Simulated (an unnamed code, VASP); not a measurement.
# Cross-check of Cu2O (Cuprite) between VASP and the unnamed code

One calculation is typed for both programs; each brings its own data sets and cutoff. How far apart do they land?

Main program and level: unnamed code; plane waves, with VASP 6.6.1 beside it; relaxation of cell and atoms at PBE with D3(BJ) and relaxation of cell and atoms at r2SCAN with rVV10.

The database entry behind the starting cell differs from later determinations by our own check (0.1 to 0.3 % short, probably kX units), so it need not match the best structure at ambient conditions.

## 1. The structure

Symmetry: Pn-3m, No. 224, cubic system. Conventional cell: a = 4.260 Å, b = 4.260 Å, c = 4.260 Å, α = 90.00°, β = 90.00°, γ = 90.00°. Nearest to Cu lie 2 O at 1.84 Å. Nearest to O lie 4 Cu at 1.84 Å. Farther neighbours and most contacts between anions are not listed.

Structure file:

```
Cu O
1.0
     4.26000    0.00000    0.00000
     0.00000    4.26000    0.00000
     0.00000    0.00000    4.26000
Cu O
4 2
Direct
  0.25000 0.25000 0.25000
  0.25000 0.75000 0.75000
  0.75000 0.75000 0.25000
  0.75000 0.25000 0.75000
  0.00000 0.00000 0.00000
  0.50000 0.50000 0.50000
```

## 2. VASP: relaxation of cell and atoms, PBE with D3(BJ)

The relaxed volume is the usual yardstick between codes: its relative difference is about their pressure difference at one cell divided by the bulk modulus.

Lines of VASP's logs that name or quote its potential files are left out.

INCAR

```
SYSTEM = Cu2O
PREC = Accurate
ENCUT = 560
EDIFF = 1E-06
NELM = 100
ISMEAR = -1
SIGMA = 0.05
LREAL = .FALSE.
ALGO = Normal
GGA = PE
IVDW = 12
NBANDS = 34
LASPH = .TRUE.
LORBIT = 11
LWAVE = .FALSE.
LCHARG = .FALSE.
KPAR = 4
IBRION = 2
NSW = 60
ISIF = 3
EDIFFG = -0.01
```

POSCAR

```
Cu2O
1.0
    4.2600000000      0.0000000000      0.0000000000
    0.0000000000      4.2600000000      0.0000000000
    0.0000000000      0.0000000000      4.2600000000
Cu O
4 2
Direct
    0.2500000000      0.2500000000      0.2500000000
    0.2500000000      0.7500000000      0.7500000000
    0.7500000000      0.7500000000      0.2500000000
    0.7500000000      0.2500000000      0.7500000000
    0.0000000000      0.0000000000      0.0000000000
    0.5000000000      0.5000000000      0.5000000000
```

KPOINTS

```
Automatic mesh
0
Gamma
5 5 5
0 0 0
```

Potentials, in the order of the species: Cu and O (PBE family, release 64).

Command:

```sh
mpirun -np 4 vasp_std
```

Numbers of over 12 decimals in the logs are rounded to 6 here.

Log:

```text
[banner, memory and clock lines left out]
running    4 mpi-ranks, on    1 nodes
 distrk:  each k-point on    1 cores,    4 groups
 distr:  one band on    1 cores,    1 groups

 POSCAR found type information on POSCAR CuO
 POSCAR found :  2 types and       6 ions
 LDA part: xc-table for (Slater+PW92), standard interpolation
 POSCAR, INCAR and KPOINTS ok, starting setup
 FFT: planning ... GRIDC
 FFT: planning ... GRID_SOFT
 FFT: planning ... GRID
 WAVECAR not read
 entering main loop
       N       E                     dE             d eps       ncg     rms          rms(c)
DAV:   1     0.544098810736E+03    0.54410E+03   -0.26838E+04   680   0.278E+03
DAV:   2     0.651860280168E+02   -0.47891E+03   -0.46451E+03   680   0.489E+02
DAV:   3    -0.267622980983E+02   -0.91948E+02   -0.88452E+02   960   0.235E+02
DAV:   4    -0.332807983037E+02   -0.65185E+01   -0.64348E+01  1050   0.678E+01
DAV:   5    -0.333792214125E+02   -0.98423E-01   -0.97455E-01   946   0.961E+00    0.185E+01
DAV:   6    -0.304307493252E+02    0.29485E+01   -0.61215E+01   898   0.147E+02    0.124E+01
DAV:   7    -0.271869119308E+02    0.32438E+01   -0.15089E+01   894   0.944E+01    0.322E+00
DAV:   8    -0.272851389246E+02   -0.98227E-01   -0.17995E+00   832   0.821E+00    0.163E+00
DAV:   9    -0.272612602957E+02    0.23879E-01   -0.99102E-02   950   0.429E+00    0.641E-01
DAV:  10    -0.272550425932E+02    0.62177E-02   -0.41808E-02   948   0.324E+00    0.298E-01
DAV:  11    -0.272538394192E+02    0.12032E-02   -0.91002E-03  1144   0.111E+00    0.904E-02
DAV:  12    -0.272536973468E+02    0.14207E-03   -0.11332E-03   926   0.340E-01    0.239E-02
DAV:  13    -0.272537094881E+02   -0.12141E-04   -0.17157E-04   924   0.162E-01    0.891E-03
DAV:  14    -0.272537083282E+02    0.11599E-05   -0.12160E-05   832   0.736E-02    0.321E-03
DAV:  15    -0.272537081584E+02    0.16985E-06   -0.72586E-07   424   0.202E-02
   1 F= -.29105215E+02 E0= -.29105159E+02  d E =-.291052E+02
 curvature:   0.00 expect dE= 0.000E+00 dE for cont linesearch  0.000E+00
 trial: gam= 0.00000 g(F)=  0.609E-56 g(S)=  0.806E-04 ort = 0.000E+00 (trialstep = 0.100E+01)
 search vector abs. value=  0.806E-04
 reached required accuracy - stopping structural energy minimisation
```

Parts of OUTCAR (step 2):

```text
ion  position               nearest neighbor table
   1  0.250  0.250  0.250-   5 1.84   6 1.84
   2  0.250  0.750  0.750-   5 1.84   6 1.84
   3  0.750  0.750  0.250-   5 1.84   6 1.84
   4  0.750  0.250  0.750-   5 1.84   6 1.84
   5  0.000  0.000  0.000-   1 1.84   2 1.84   3 1.84   4 1.84
   6  0.500  0.500  0.500-   1 1.84   2 1.84   3 1.84   4 1.84

  LATTYP: Found a simple cubic cell.
 ALAT       =     4.2600000000

 Subroutine GETGRP returns: Found 48 space group operations
 (whereof 24 operations were pure point group operations)

The static configuration has the point symmetry T_d .
 The point group associated with its full space group is O_h .

 Found     10 irreducible k-points:

   k-points           NKPTS =     10   k-points in BZ     NKDIM =     10   number of bands    NBANDS=     34

   dimension x,y,z NGX =    36 NGY =   36 NGZ =   36
   dimension x,y,z NGXF=    72 NGYF=   72 NGZF=   72

   ENCUT  =  560.0 eV  41.16 Ry    6.42 a.u.   8.22  8.22  8.22*2*pi/ulx,y,z

   NELECT =      56.0000    total number of electrons

 k-points in reciprocal lattice and weights: Automatic mesh
   0.00000000  0.00000000  0.00000000       0.008
   0.20000000  0.00000000  0.00000000       0.048
   0.40000000  0.00000000  0.00000000       0.048
   0.20000000  0.20000000  0.00000000       0.096
   0.40000000  0.20000000  0.00000000       0.192
   0.40000000  0.40000000  0.00000000       0.096
   0.20000000  0.20000000  0.20000000       0.064
   0.40000000  0.20000000  0.20000000       0.192
   0.40000000  0.40000000  0.20000000       0.192
   0.40000000  0.40000000  0.40000000       0.064

 average (electrostatic) potential at core
       1 -66.0479       2 -66.0479       3 -66.0479       4 -66.0479       5 -71.9794
       6 -71.9794

 E-fermi :   5.0859

 k-point     1 :       0.0000    0.0000    0.0000
  band No.  band energies     occupation
    ...
     24       3.2012      2.00000
     25       3.2012      2.00000
     26       4.7759      1.99595
     27       4.7759      1.99595
     28       4.7759      1.99595
     29       5.3147      0.02039
     30       6.0270      0.00000
     31       6.0270      0.00000
     32      12.7258      0.00000
     33      12.7258      0.00000
    ...

 k-point     2 :       0.2000    0.0000    0.0000
  band No.  band energies     occupation
    ...
     24       3.1793      2.00000
     25       3.1793      2.00000
     26       3.7101      2.00000
     27       4.6790      1.99942
     28       4.6790      1.99942
     29       5.6599      0.00002
     30       6.6355      0.00000
     31       7.1379      0.00000
     32      12.1792      0.00000
     33      12.4252      0.00000
    ...

 k-point     3 :       0.4000    0.0000    0.0000
  band No.  band energies     occupation
    ...
     24       3.0939      2.00000
     25       3.4898      2.00000
     26       3.4898      2.00000
     27       4.4454      1.99999
     28       4.4454      1.99999
     29       6.5451      0.00000
     30       7.4308      0.00000
     31       8.0883      0.00000
     32      10.0554      0.00000
     33      12.2563      0.00000
    ...

 Edisp (eV)   -1.85151

  Total       0.05779     0.05779     0.05779    -0.00000     0.00000     0.00000
  in kB       1.19769     1.19769     1.19769    -0.00000     0.00000     0.00000
  external pressure =        1.20 kB  Pullay stress =        0.00 kB

  energy-cutoff  :      560.00
  volume of cell :       77.31
      direct lattice vectors                 reciprocal lattice vectors
     4.260000000  0.000000000  0.000000000     0.234741784  0.000000000  0.000000000
     0.000000000  4.260000000  0.000000000     0.000000000  0.234741784  0.000000000
     0.000000000  0.000000000  4.260000000     0.000000000  0.000000000  0.234741784

 POSITION                                       TOTAL-FORCE (eV/Angst)
 -----------------------------------------------------------------------------------
      1.06500      1.06500      1.06500        -0.000000      0.000000     -0.000000
      1.06500      3.19500      3.19500         0.000000     -0.000000     -0.000000
      3.19500      3.19500      1.06500         0.000000      0.000000      0.000000
      3.19500      1.06500      3.19500        -0.000000     -0.000000      0.000000
      0.00000      0.00000      0.00000         0.000000      0.000000     -0.000000
      2.13000      2.13000      2.13000         0.000000      0.000000     -0.000000
 -----------------------------------------------------------------------------------
    total drift:                                0.000000      0.000000      0.000000

  FREE ENERGIE OF THE ION-ELECTRON SYSTEM (eV)
  ---------------------------------------------------
  free  energy   TOTEN  =       -29.1052153044 eV

  energy  without entropy=      -29.1051024126  energy(sigma->0) =      -29.10515886

 reached required accuracy - stopping structural energy minimisation

 total charge
# of ion       s       p       d       tot
------------------------------------------
    1        0.426   0.326   9.227   9.979
    2        0.426   0.326   9.227   9.979
    3        0.426   0.326   9.227   9.979
    4        0.426   0.326   9.227   9.979
    5        1.542   3.487   0.000   5.029
    6        1.542   3.487   0.000   5.029
--------------------------------------------------
tot          4.788   8.278  36.907  49.973

[... 3 further parts left out ...]
```

CONTCAR:

```
Cu2O
   1.00000000000000
     4.2599999999999998    0.0000000000000000    0.0000000000000000
     0.0000000000000000    4.2599999999999998    0.0000000000000000
     0.0000000000000000    0.0000000000000000    4.2599999999999998
  Cu              O
     4     2
Direct
     0.2500000000000000    0.2500000000000000    0.2500000000000000
     0.2500000000000000    0.7500000000000000    0.7500000000000000
     0.7500000000000000    0.7500000000000000    0.2500000000000000
     0.7500000000000000    0.2500000000000000    0.7500000000000000
     0.0000000000000000    0.0000000000000000    0.0000000000000000
     0.5000000000000000    0.5000000000000000    0.5000000000000000
```

This run has no spin polarisation, although Cu can carry a moment.

## 3. The unnamed code: relaxation of cell and atoms, PBE with D3(BJ)

The unnamed code runs on its default PAW (the set named soft_2) files.

The same cell, functional, mesh and smearing now go to the unnamed code, which takes its cutoff from its data sets.

input.yaml

```yaml
crystal:
  lattice:
    - [4.26, 0.0, 0.0]
    - [0.0, 4.26, 0.0]
    - [0.0, 0.0, 4.26]
  atoms:
    - { symbol: Cu, position: [0.25, 0.25, 0.25] }
    - { symbol: Cu, position: [0.25, 0.75, 0.75] }
    - { symbol: Cu, position: [0.75, 0.75, 0.25] }
    - { symbol: Cu, position: [0.75, 0.25, 0.75] }
    - { symbol: O, position: [0.0, 0.0, 0.0] }
    - { symbol: O, position: [0.5, 0.5, 0.5] }
hamiltonian:
  xc: pbe
  pseudopotentials: { kind: paw }
  dispersion: d3bj
kpoints:
  mp_grid: { grid: [5, 5, 5] }
scf:
  occupations: { method: fermi_dirac, width: 0.05 }
relax:
  f_tol: 0.01
  max_steps: 60
  cell: { stress_tol: 0.05 }
output:
  forces: true
  stress: true
```

Command:

```sh
dft run input.yaml --threads 4 --pin off --max-ram 9216MiB --backend cpu --events-out ev --progress --plain --runs-dir out
```

Log:

```text
Engine: dft, aarch64-unknown-linux-gnu
Pseudopotentials: kind: paw
Pseudopotential: Cu, paw, valence charge 19, recommended cutoff 420 eV (normal), Cu.paw
Pseudopotential: O, paw, valence charge 6, recommended cutoff 420 eV (normal), O.paw
Functional definition: PBE
  parameter kappa = 0.804
  parameter beta = 0.066725
  exchange = pbe_x(kappa = kappa, mu = beta*pi^2/3)
  correlation = pbe_c(beta = beta)
Crystal: 6 atoms, lattice volume = 77.309 Å³
Basis set: ecut = 420 eV, 1503 PW (Γ), exchange–correlation on 60×60×60 points (8 copies of the dense FFT grid, shifted against one another)
Bands: 53, of which v1, the nominal top of the filled ones, is band 44 counted from 1 (43 counted from 0)
Symmetry: 48 space group operations
Space group: Pn-3m (ITA 224), of the structure as read, at distance tolerance 4.3e-5 Å
k-points: 10 of 125
Non-local potential: Cu, projectors of the file, l = 0: 3, l = 1: 2, l = 2: 3, l = 3: 1
Non-local potential: O, projectors of the file, l = 0: 2, l = 1: 2, l = 2: 1
PAW form: soft (Blöchl's): semilocal exchange-correlation on the pseudo side does not see the compensation charge
PAW one-centre angular grid: Cu, 590 points (default); XC on 64 Gauss nodes
PAW one-centre angular grid: O, 110 points (default); XC on 64 Gauss nodes
Initial density: superposition of atomic densities (neutral atoms: chi_scale 0, normalization atom), corrected by the library's trained network
Initial wavefunctions: pseudopotential atomic-orbital guess
Functional: x = pbe(κ = 0.804, μ = 0.219515), c = pbe(β = 0.066725)
SCF iter   1: F=—  HF=-27634.819480 eV  |F-HF|=—  |Δ(HF+E_count)|=         —  Δρ=1.46e-3  dr2=8.42e-4  ethr=1.77e-3  ⟨swp⟩=6.2  Hψ=1939  notcnv=0  defer=3
preconditioner: auto → Resta (q_TF=auto, 2.788 Å⁻¹)  ε∞=11.0  [insulator: Δε(μ)=0.536 eV  Ē_g=10.016 eV  σ=0.050 eV  W_gap=0.99  n_scr=26 (ndim 8)  ℏωp=31.6 eV  f_vac=0.023  D(μ)=0.01/eV (n_scr^D=0)  ε∞_Penn≈11.0]
SCF iter   2: F=—  HF=-27634.820015 eV  |F-HF|=—  |Δ(HF+E_count)|=   5.35e-4  Δρ=6.25e-4  dr2=1.84e-4  ethr=9.56e-7  ⟨swp⟩=3.1  Hψ=1037  notcnv=0  defer=6
SCF iter   3: F=—  HF=-27634.820246 eV  |F-HF|=—  |Δ(HF+E_count)|=   2.31e-4  Δρ=7.90e-4  dr2=2.80e-4  ethr=2.09e-7  ⟨swp⟩=2.0  Hψ=911  notcnv=0  defer=6
SCF iter   4: F=—  HF=-27634.820220 eV  |F-HF|=—  |Δ(HF+E_count)|=   2.58e-5  Δρ=1.53e-4  dr2=1.35e-5  ethr=2.09e-7  ⟨swp⟩=2.0  Hψ=700  notcnv=0  defer=6
SCF iter   5: F=—  HF=-27634.820055 eV  |F-HF|=—  |Δ(HF+E_count)|=   1.66e-4  Δρ=9.23e-5  dr2=5.67e-6  ethr=1.53e-8  ⟨swp⟩=2.0  Hψ=777  notcnv=0  defer=6
SCF iter   6: F=—  HF=-27634.820054 eV  |F-HF|=—  |Δ(HF+E_count)|=   5.79e-7  Δρ=5.02e-5  dr2=1.18e-6  ethr=6.44e-9  ⟨swp⟩=2.0  Hψ=756  notcnv=0  defer=6
SCF iter   7: F=—  HF=-27634.820054 eV  |F-HF|=—  |Δ(HF+E_count)|=   2.11e-7  Δρ=1.77e-5  dr2=1.12e-7  ethr=1.34e-9  ⟨swp⟩=2.0  Hψ=777  notcnv=0  defer=6
SCF iter   8: F=-27634.820054 eV  HF=-27634.820054 eV  |F-HF|=8.28e-9  |Δ(HF+E_count)|=   6.76e-8  Δρ=8.80e-6  dr2=2.99e-8  ethr=1.14e-10  ⟨swp⟩=3.9  Hψ=1650  notcnv=0
SCF 1 converged in 8 iterations: F = -27634.820054 eV  dr2 = 2.99e-8
  greatest PAW one-centre occupation: 1.000 electrons in one spin orbital (limit 2), on the Cu atom at site 1 (counted from 0), in its partial waves of l = 0
relax step   1: F+E_penalty+E_count = -27634.82005380 eV  Δ(F+E_penalty+E_count) = +0.000e0 eV  max|allowed force component| = 3.084e-18 eV/Å  Δτ_max = 0.0000 Å  P = -0.682 GPa  Ω = 77.309 Å³  (8 SCF iters, dr2 threshold 1.00e-7 eV, accepted)
[...]
relax step   2: F+E_penalty+E_count = -27634.82119235 eV  Δ(F+E_penalty+E_count) = -1.139e-3 eV  max|allowed force component| = 1.966e-17 eV/Å  Δτ_max = 0.0000 Å  P = -0.364 GPa  Ω = 77.108 Å³  energy of the carried Pulay correction = +4.838e-4 eV  (4 SCF iters, dr2 threshold 6.00e-7 eV, accepted)
[...]
relax step   3: F+E_penalty+E_count = -27634.82199778 eV  Δ(F+E_penalty+E_count) = -8.054e-4 eV  max|allowed force component| = 1.619e-17 eV/Å  Δτ_max = 0.0000 Å  P = +0.005 GPa  Ω = 76.880 Å³  energy of the carried Pulay correction = +1.034e-3 eV  (6 SCF iters, dr2 threshold 3.31e-7 eV, accepted)
[...]
relax step   4: F+E_penalty+E_count = -27634.82120480 eV  Δ(F+E_penalty+E_count) = +7.930e-4 eV  max|allowed force component| = 1.696e-17 eV/Å  Δτ_max = 0.0000 Å  P = -0.013 GPa  Ω = 76.880 Å³  stress off target by 1.26e-2 GPa  SCF on the basis re-selected at this cell (its energy is not comparable with the rows above)  (7 SCF iters)
basis re-selected at this cell: Δ(F+E_penalty+E_count) = +7.930e-4 eV, ΔP = -0.018 GPa vs the last step (what re-selecting the basis moved, of the pressure what is left beyond the Pulay correction that the steps carried, after the strain that the cell walked since its last selection, with what the two solves' SCF thresholds leave and, on support functions, any second-order correction that the steps lacked; it is no m [...]
SCF converged after 7 iterations
Free energy (F): -27634.821205 eV
Harris-Foulkes:  -27634.821205 eV  (|F-HF|=7.28e-12)
Internal energy: -27634.821100 eV  (E = F + TS)
E sigma→0 (E₀):  -27634.821152 eV
Entropy (-TS):   -0.000105 eV (-0.017 meV/atom)
Fermi energy:    11.411202 eV
--- Per-component energies (eV) ---
  E_band       = -1823.713343
  E_kinetic    = 1545.318542
  E_local      = -19700.877634  (includes V_loc(G=0)·N_el)
  E_nonlocal   = 1675.769421
  E_hartree    = 8599.806376
  E_xc         = -498.951575
  E_vxc        = -641.422632  (∫ρ·V_xc dr)
  E_paw        = -6981.053364  (= ΣΔE_a)
  E_vpaw       = -1902.120248  (= ΣTr[D̂ρ^β])
  E_aug_tail   = 0.006030  (compensation charges beyond the density's cutoff)
  E_ewald      = -12272.976398
  E_disp       = -1.862496  (pairwise vdW)
  E_smearing   = -0.000105  (= −TS)
  E_closure    = -0.000000  (closes the sum)
  Σ components = -27634.821205   (vs F -27634.821205, Δ=0.00e0)
--- Forces (eV/Å), atoms counted from 1 ---
  atom   1  Cu    -0.00000000    -0.00000000    -0.00000000
  atom   2  Cu    -0.00000000     0.00000000    -0.00000000
  atom   3  Cu    -0.00000000     0.00000000    -0.00000000
  atom   4  Cu     0.00000000    -0.00000000    -0.00000000
  atom   5  O      0.00000000     0.00000000    -0.00000000
  atom   6  O     -0.00000000    -0.00000000     0.00000000
  max |Σ_I F_I| component: 2.31e-18 eV/Å
--- Stress (GPa, compression-positive) ---
       -0.012627       0.000000       0.000000
        0.000000      -0.012627       0.000000
        0.000000       0.000000      -0.012627
  P = ⅓ Tr σ = -0.0126 GPa (-0.126 kbar)
--- Relaxed structure (3 steps of the walk, 3 accepted, 1 SCFs on fresh bases) ---
  F+E_penalty+E_count = -27634.82120480 eV   max|allowed force component| = 1.696e-17 eV/Å   (the final SCF, on the basis selected at the relaxed cell)
  cell:  # Å, volume = 76.8803 Å³
    - [4.252115, 0, 0]
    - [0, 4.252115, 0]
    - [0, 0, 4.252115]
  atoms:
    - { symbol: Cu, position: [0.25, 0.25, 0.25] }
    - { symbol: Cu, position: [0.25, 0.75, 0.75] }
    - { symbol: Cu, position: [0.75, 0.75, 0.25] }
    - { symbol: Cu, position: [0.75, 0.25, 0.75] }
    - { symbol: O, position: [0, 0, 0] }
    - { symbol: O, position: [0.5, 0.5, 0.5] }
```

Run time: 2.8 s. Hardware: 4 threads of Arm Neoverse V1, shared host; peak memory 0.4 GiB; 9.9 s of CPU time.

## 4. Comparison

Known differences besides the PAW data sets themselves: both relaxations stop at a tolerance, which leaves soft axes loose, and VASP keeps its plane-wave basis; the data sets hold 88 valence electrons in the unnamed code (default PAW (the set named soft_2) files) and 56 in VASP; the cutoff is 420 eV in the unnamed code and 560 eV in VASP; the unnamed code adds a Pulay correction to the stress that steers its cell, VASP none. Total energies have different zeros and are not compared.

The two programs side by side:

```
                                         quantity  unnamed  VASP  difference
                                      volume (Å³)   76.88  77.31     -0.55 %
edge a after relaxation, in the typed setting (Å)   4.252  4.260     -0.19 %
```

The walks stopped with -0.01 GPa left in the unnamed code and 0.12 GPa in VASP; each walk ends within a tolerance, so the volume difference is uncertain by about these residues over the bulk modulus, most in soft cells.

[end of part 1 of 2]

[Lines on the potential files, build, host, timing and source positions are cut from VASP's logs without a mark.]

[Logs are printed without paths, hosts, clocks, repeated set-up lines and the standing remarks that a program may print on its own settings, such as how far it seeks lower states.]

[Hosts, paths, dates, database ids (printed as entryN), source tags and the programs' standing remarks are cut or masked in the printed files.]
